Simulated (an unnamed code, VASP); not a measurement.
# CoTe in two plane-wave programs

Wanted: the spread between two codes on one cell, functional and k mesh. The cell is taken from a series of VASP runs on this material, whose earlier steps may have relaxed, scaled or displaced it; both programs get it as it stands.

Program: the unnamed code. Level of theory: plane waves, with VASP 6.6.1 beside it; band structure at HSE06. Results are calculated unless marked as measured.

## Step 1: The starting structure

It takes space group P6_3/mmc (No. 194, hexagonal). The conventional cell has a = 3.886 Å, b = 3.886 Å, c = 5.360 Å, α = 90.00°, β = 90.00°, γ = 120.00°. Nearest to Te lie 6 Co at 2.61 Å. Nearest to Co lie 6 Te at 2.61 Å and 2 Co at 2.68 Å. Farther neighbours and most contacts between anions are not listed.

As a file:

```cif
data_structure
_symmetry_space_group_name_H-M 'P6_3/mmc'
_symmetry_Int_Tables_number 194
_cell_length_a 3.8860
_cell_length_b 3.8860
_cell_length_c 5.3600
_cell_angle_alpha 90.000
_cell_angle_beta 90.000
_cell_angle_gamma 120.000
_cell_volume 70.10
loop_
_atom_site_label
_atom_site_type_symbol
_atom_site_symmetry_multiplicity
_atom_site_Wyckoff_symbol
_atom_site_fract_x
_atom_site_fract_y
_atom_site_fract_z
_atom_site_occupancy
Te1 Te 2 c 0.66667 0.33333 0.75000 1
Co1 Co 2 a 0.00000 0.00000 0.50000 1
```

## Step 2: unnamed code: band structure, HSE06

The unnamed code runs on its default PAW (the set named soft_2) files.

A single point gives forces, pressure and levels at one fixed geometry, so differences don't come from the geometry; what else differs is listed under the comparison.

The input, input.yaml:

```yaml
crystal:
  lattice:
    - [3.886, 0.0, 0.0]
    - [-1.943, 3.3653747191, 0.0]
    - [0.0, 0.0, 5.36]
  atoms:
    - { symbol: Te, position: [0.6666666667, 0.3333333333, 0.75] }
    - { symbol: Te, position: [0.3333333333, 0.6666666667, 0.25] }
    - { symbol: Co, position: [0.0, 0.0, 0.5], spin: 2.0 }
    - { symbol: Co, position: [0.0, 0.0, 0.0], spin: -2.0 }
hamiltonian:
  xc: { exchange: pbe, correlation: pbe, exx: { coeff: 0.25, omega: 0.2 } }
  pseudopotentials: { kind: paw }
magnetization:
  spin_polarized: true
kpoints:
  mp_grid: { grid: [4, 4, 3] }
  band_path:
    path:
      - [0.0, 0.0, 0.0]
      - [0.44444, 0.0, 0.0]
      - [0.38889, 0.22222, 0.0]
      - [0.18519, 0.18519, 0.0]
      - [0.0, 0.0, 0.11111]
      - [0.0, 0.0, 0.5]
      - [0.44444, 0.0, 0.5]
      - [0.38889, 0.22222, 0.5]
      - [0.18519, 0.18519, 0.5]
      - [0.5, 0.0, 0.38889]
      - [0.33333, 0.33333, 0.0]
      - [0.33333, 0.33333, 0.5]
    npoints: 1
scf:
  occupations: { method: gaussian, width: 0.03 }
  n_extra_bands: 12
output:
  forces: true
  stress: true
  eigenvalues: true
```

Command:

```console
$ dft run input.yaml --threads 4 --pin off --max-ram 9216MiB --backend cpu --events-out ev --progress --plain --runs-dir out
```

Numbers of over 12 decimals in the logs are rounded to 6 here.

Log:

```text
Warning: output.stress: scf.convergence.dr2_threshold = 1e-7 eV (the SCF's general default) is looser than the 4e-10 eV advised for a printed stress (1e-10 eV for each atom of the cell: 4). What an SCF threshold leaves in a stress goes as its square root, and in the free energy as the threshold itself, and one threshold admits the most on a small cell: [figures from the program's tests cut] Set scf.convergence.dr2_threshold to 4e-10 eV or tighter. The threshold is an SCF's pass mark: one that does not reach it within its budget of iterations ends unconverged, or closes short of it on a stop that the run arms, and scf.convergence.dr2_threshold's page says what that costs each kind of run
Warning: output.stress: scf.exx.energy_threshold = 1e-6 eV is looser than the 4e-8 eV advised for a stress under a hybrid functional (1e-8 eV for each atom of the cell: 4). Every SCF of the exchange loop can meet its threshold on dr2 while the loop round them stops early: no threshold on dr2 bounds what that leaves in the stress. Set scf.exx.energy_threshold to 4e-8 eV or tighter. The threshold is the loop's pass mark: a loop that does not reach it within its budget of cycles ends unconverged, and scf.exx.energy_threshold's page has the law
scf.n_extra_bands = 12 over 33 filled bands (N_el = 66.0): the run solves 45 bands
Engine: dft, aarch64-unknown-linux-gnu
Pseudopotentials: kind: paw
Pseudopotential: Te, paw, valence charge 16, recommended cutoff 420 eV (normal), Te.paw
Pseudopotential: Co, paw, valence charge 17, recommended cutoff 420 eV (normal), Co.paw
Functional definition: unnamed
  parameter a_1 = 0.25
  parameter omega_1 = 0.2/angstrom
  exchange = pbe_x + (-a_1)*pbe_x_sr(omega_1) + a_1*exact_x_sr(omega_1)
  correlation = pbe_c
Crystal: 4 atoms, lattice volume = 70.097 Å³
Basis set: ecut = 420 eV, 1397 PW (Γ), exchange–correlation on 54×54×72 points (8 copies of the dense FFT grid, shifted against one another)
Bands: 45, of which v1, the nominal top of the filled ones, is band 33 counted from 1 (32 counted from 0)
Symmetry: 12 space group operations
Space group: P-3m1 (ITA 164), of the structure as read, at distance tolerance 4.1e-5 Å
Magnetic group: BNS 194.269 (UNI 1499), of the structure as read, at distance tolerance 4.1e-5 Å
k-points: 9 of 48
Non-local potential: Te, projectors of the file, l = 0: 2, l = 1: 2, l = 2: 2, l = 3: 2
Non-local potential: Co, projectors of the file, l = 0: 3, l = 1: 2, l = 2: 3, l = 3: 1
PAW form: soft (Blöchl's): semilocal exchange-correlation on the pseudo side does not see the compensation charge
PAW frozen core: Te, regenerated for the run's functional, and the local potential with it (the file was generated under x = pbe(κ = 0.804, μ = 0.219515), c = pbe(β = 0.066725))
PAW frozen core: Co, regenerated for the run's functional, and the local potential with it (the file was generated under x = pbe(κ = 0.804, μ = 0.219515), c = pbe(β = 0.066725))
PAW one-centre angular grid: Te, 590 points (default); XC on 64 Gauss nodes
PAW one-centre angular grid: Co, 590 points (default); XC on 64 Gauss nodes
Initial density: superposition of atomic densities (chi_scale 0.1, normalization cell)
Starting moments: Σ|m| = 4 μB on 2 of 4 sites
Starting magnetic order: altermagnet, g-wave, bulk spin-momentum locking; spin-degenerate planes through Γ normal to [0 0 1], [1 -1 0], [1 2 0], [2 1 0] of the run's lattice
Initial wavefunctions: pseudopotential atomic-orbital guess
Functional: x = pbe(κ = 0.804, μ = 0.219515), c = pbe(β = 0.066725), warm-up for x = pbe(κ = 0.804, μ = 0.219515) + 0.25 (exact − pbe) at short range (hse, ω = 0.2 Å⁻¹), c = pbe(β = 0.066725)
iter 1 solved again at ethr=4.91e-2 eV; its pass at ethr=1.00e-1 eV (dr2=3.24e1 eV) is discarded
SCF iter   1: F=—  HF=-24215.518330 eV  |F-HF|=—  |Δ(HF+E_count)|=         —  Δρ=1.44e-1 (↑1.44e-1 ↓1.44e-1)  dr2=3.26e1  dr2_m=5.86e0  M=0.000 μB ∫|m|=1.295 μB  β_m=0.30  ethr=4.91e-2  ⟨swp⟩=2.1  Hψ=4085  notcnv=0
preconditioner: auto → Kerker (q_TF=auto, 2.701 Å⁻¹)  [metal: Δε(μ)=0.000 eV  Ē_g=10.868 eV  σ=0.030 eV  W_gap=0.00  n_scr=22 (ndim 8)  ℏωp=24.3 eV  f_vac=0.000  D(μ)=4.70/eV (n_scr^D=52)]
spin=Collinear: Kerker preconditioning applied to the charge; magnetization (m = ρ↑ − ρ↓) channel mixes plain (no charge-response kernel on spin).
iter 2 solved again at ethr=3.44e-3 eV; its pass at ethr=4.91e-2 eV (dr2=2.27e0 eV) is discarded
SCF iter   2: F=—  HF=-24212.965690 eV  |F-HF|=—  |Δ(HF+E_count)|=    2.55e0  Δρ=6.36e-2 (↑6.36e-2 ↓6.36e-2)  dr2=2.40e0  dr2_m=1.24e0  M=-0.000 μB ∫|m|=1.944 μB  β_m=0.30  ethr=3.44e-3  ⟨swp⟩=3.4  Hψ=3396  notcnv=0  defer=4
SCF iter   3: F=—  HF=-24212.539507 eV  |F-HF|=—  |Δ(HF+E_count)|=   4.26e-1  Δρ=4.51e-2 (↑4.51e-2 ↓4.51e-2)  dr2=1.39e0  dr2_m=1.11e0  M=0.000 μB ∫|m|=1.665 μB  β_m=0.30  ethr=3.44e-3  ⟨swp⟩=3.2  Hψ=1823  notcnv=0  defer=2
SCF iter   4: F=—  HF=-24212.226088 eV  |F-HF|=—  |Δ(HF+E_count)|=   3.13e-1  Δρ=2.60e-2 (↑2.57e-2 ↓2.60e-2)  dr2=1.19e-1  dr2_m=4.00e-1  M=-0.003 μB ∫|m|=1.769 μB  β_m=0.30  ethr=2.10e-3  ⟨swp⟩=3.7  Hψ=2084  notcnv=0  defer=2
[...]
SCF iter  18: F=-24217.287358 eV  HF=-24217.287358 eV  |F-HF|=0.00e0  |Δ(HF+E_count)|=  4.69e-10  Δρ=3.32e-7 (↑2.06e-7 ↓3.32e-7)  dr2=7.48e-11  dr2_m=3.65e-11  M=-0.416 μB ∫|m|=3.364 μB  ethr=1.72e-12 (applied; sched 1.00e-12)  ⟨swp⟩=3.2  Hψ=1542  notcnv=0
SCF 6 converged in 18 iterations: F = -24217.287358 eV  dr2 = 7.48e-11
  Residual-converged pass: ⟨swp⟩=3.0  Hψ=1673  notcnv=0  max |occ|·‖R‖ = 2.6e-7 eV (tolerance 2.7e-7 eV)  dr2=7.56e-11  dr2_m=3.75e-11  dr2_onsite=4.67e-11  max |Δocc| = 7.2e-14
hybrid outer 5: dexx = +1.967e-4 eV, tail = 1.86e-5 eV, magnetization grown 1.0092 times (not accepted), Δε = 1.85e-2 eV (about 9.99e-3 eV left of the loop's levels), ΔF = 7.81e-3 eV/Å (tail 4.22e-3)
Exchange kernel: α = 0.2500, screened, ω = 0.2000 Å⁻¹, Wigner–Seitz truncation, v(0) = 1106.5623 eV·Å³, q-mesh 4×4×3, nearest image of the exchange supercell L = 15.54 Å, pair-density grid 20×20×27, without the augmentation charges, whose exchange is taken in its separable form by FFT convolution over the k-point mesh (sized by the pseudopotential files, 24×24×36 at the most), smooth part of the exact exchange by density-matrix convolution
Frozen-core exchange: fock
SCF iter   1: F=—  HF=-24217.287359 eV  |F-HF|=—  |Δ(HF+E_count)|=         —  Δρ=2.24e-6 (↑2.24e-6 ↓1.88e-6)  dr2=6.09e-9  dr2_m=1.11e-9  M=-0.416 μB ∫|m|=3.364 μB  β_m=0.30  ethr=3.46e-9  ⟨swp⟩=4.6  Hψ=1897  notcnv=0
preconditioner: auto → Kerker (q_TF=auto, 2.701 Å⁻¹)  [metal: Δε(μ)=0.052 eV  Ē_g=12.104 eV  σ=0.030 eV  W_gap=0.49  n_scr=22 (ndim 8)  ℏωp=24.3 eV  f_vac=0.006  D(μ)=4.79/eV (n_scr^D=52)]
spin=Collinear: Kerker preconditioning applied to the charge; magnetization (m = ρ↑ − ρ↓) channel mixes plain (no charge-response kernel on spin).
SCF iter   2: F=—  HF=-24217.287359 eV  |F-HF|=—  |Δ(HF+E_count)|=   8.74e-9  Δρ=1.51e-6 (↑1.51e-6 ↓1.29e-6)  dr2=3.12e-9  dr2_m=7.25e-10  M=-0.416 μB ∫|m|=3.364 μB  β_m=0.50  ethr=7.24e-12  ⟨swp⟩=4.0  Hψ=2086  notcnv=0
SCF iter   3: F=—  HF=-24217.287359 eV  |F-HF|=—  |Δ(HF+E_count)|=   2.01e-9  Δρ=1.04e-6 (↑1.04e-6 ↓9.38e-7)  dr2=1.41e-9  dr2_m=2.17e-10  M=-0.416 μB ∫|m|=3.364 μB  β_m=0.65  ethr=3.55e-12  ⟨swp⟩=3.2  Hψ=1620  notcnv=0  defer=2
SCF iter   4: F=—  HF=-24217.287359 eV  |F-HF|=—  |Δ(HF+E_count)|=  7.42e-10  Δρ=4.35e-7 (↑4.35e-7 ↓3.78e-7)  dr2=3.42e-10  dr2_m=3.38e-11  M=-0.416 μB ∫|m|=3.364 μB  β_m=0.67  ethr=2.05e-12 (applied; sched 1.74e-12)  ⟨swp⟩=4.0  Hψ=1846  notcnv=0  defer=1
SCF iter   5: F=—  HF=-24217.287359 eV  |F-HF|=—  |Δ(HF+E_count)|=  1.20e-10  Δρ=4.94e-7 (↑4.94e-7 ↓2.99e-7)  dr2=3.01e-10  dr2_m=2.64e-11  M=-0.416 μB ∫|m|=3.364 μB  β_m=0.82  ethr=1.63e-12 (applied; sched 1.00e-12)  ⟨swp⟩=2.8  Hψ=1445  notcnv=0
SCF iter   6: F=-24217.287359 eV  HF=-24217.287359 eV  |F-HF|=2.18e-11  |Δ(HF+E_count)|=  9.09e-11  Δρ=2.21e-7 (↑2.21e-7 ↓1.19e-7)  dr2=4.56e-11  dr2_m=9.04e-12  M=-0.416 μB ∫|m|=3.364 μB  ethr=1.56e-12 (applied; sched 1.00e-12)  ⟨swp⟩=2.3  Hψ=1412  notcnv=0
SCF 7 converged in 6 iterations: F = -24217.287359 eV  dr2 = 4.56e-11
  Residual-converged pass: ⟨swp⟩=3.1  Hψ=1664  notcnv=0  max |occ|·‖R‖ = 2.7e-7 eV (tolerance 2.7e-7 eV)  dr2=4.74e-11  dr2_m=9.88e-12  dr2_onsite=1.98e-11  max |Δocc| = 8.7e-15
hybrid outer 6: dexx = +1.136e-8 eV, tail = 3.40e-10 eV, Δε = 6.69e-4 eV (about 5.57e-5 eV left of the loop's levels), ΔF = 1.52e-4 eV/Å (tail 4.22e-5)
NSCF: frozen V_eff on 12 k-points
this state was not tested for a lower state beside it, because the functional holds exact exchange (a hybrid, or Hartree-Fock), whose exchange loop this test does not read (fock_operator); the stability check (scf.self_checks: high) cannot read this state: a pseudopotential is PAW: the check reads norm-conserving sets alone
hybrid SCF converged: 6 outer / 81 inner (+20 warm-up), last move |dexx| = 1.14e-8 eV, tail = 3.40e-10 eV
Magnetization: -0.4161 μB (32.7919 up, 33.2081 down)
Absolute magnetization: 3.3724 μB (∫|ρ↑−ρ↓|, with the PAW one-centre terms)
Spin contamination: 1.4858 ħ² per cell (⟨S²⟩ above its minimum at these occupations)
Per-site moments (μB) at R_I (Å): [(-0.053929, 1.077981), (-0.053929, 1.077981), (1.343367, 1.077981), (-1.580894, 1.077981)]
Free energy (F): -24217.287359 eV
Frozen-core exchange: fock
Harris-Foulkes:  -24217.287359 eV  (|F-HF|=2.18e-11)
Internal energy: -24217.285203 eV  (E = F + TS)
E sigma→0 (E₀):  -24217.286281 eV
Entropy (-TS):   -0.002155 eV (-0.539 meV/atom)
Fermi energy:    15.241338 eV
--- Per-component energies (eV) ---
  E_band       = -1078.485984
  E_kinetic    = 1274.723823
  E_local      = -8667.254547  (includes V_loc(G=0)·N_el)
  E_nonlocal   = 316.699824
  E_hartree    = 4286.015363
  E_xc         = -452.725019
  E_vxc        = -491.270232  (∫ρ·V_xc dr)
  E_exx        = -262.437953  (= α·E_x^exact, valence–valence)
  E_paw        = -12235.336120  (= ΣΔE_a)
  E_vpaw       = -1558.539722  (= ΣTr[D̂ρ^β])
  E_aug_tail   = -0.000217  (compensation charges beyond the density's cutoff)
  E_ewald      = -8476.188872
  E_core_change = -0.781486  (= ΣΔE_core)
  E_smearing   = -0.002155  (= −TS)
  E_closure    = 0.000001  (closes the sum)
  Σ components = -24217.287359   (vs F -24217.287359, Δ=0.00e0)
--- Forces (eV/Å), atoms counted from 1 ---
  atom   1  Te    -0.00000000     0.00000000    -0.19683233
  atom   2  Te     0.00000000     0.00000000     0.19683233
  atom   3  Co     0.00000000     0.00000000     0.00000000
  atom   4  Co     0.00000000     0.00000000     0.00000000
  max |Σ_I F_I| component: 2.17e-30 eV/Å
--- Stress (GPa, compression-positive) ---
        9.881881       0.000000       0.000000
        0.000000       9.881881      -0.000000
        0.000000       0.000000       6.559771
  P = ⅓ Tr σ = 8.7745 GPa (87.745 kbar)
--- Band table (eV; the first three rows and the last of 18) ---
  k-point 0 ↑: bands = [... 29 lower, 14.5900, 14.8076, 14.8076, 15.0148, 17.4430, 18.5620, 19.0956, 19.0956, ... 8 higher]
  k-point 1 ↑: bands = [... 29 lower, 13.7986, 14.2948, 15.2937, 16.0518, 16.0518, 19.2026, 19.2026, 19.6451, ... 8 higher]
  k-point 2 ↑: bands = [... 29 lower, 13.7164, 13.7252, 14.6577, 14.7876, 16.5803, 18.7169, 19.5516, 19.7788, ... 8 higher]
  k-point 8 ↓: bands = [... 29 lower, 12.9853, 13.3441, 13.6357, 14.5686, 15.2413, 18.3679, 19.3351, 21.2662, ... 8 higher]
```

It took 2.5 min on 4 threads of Arm Neoverse V2, shared host; peak memory 1.1 GiB.

(Part 1 of 2 ends here.)

[Lines on the potential files, build, host, timing and source positions are cut from VASP's logs without a mark.]

[Logs are printed without paths, hosts, clocks, repeated set-up lines and the standing remarks that a program may print on its own settings, such as how far it seeks lower states.]

[Hosts, paths, dates, database ids (printed as entryN), source tags and the programs' standing remarks are cut or masked in the printed files.]
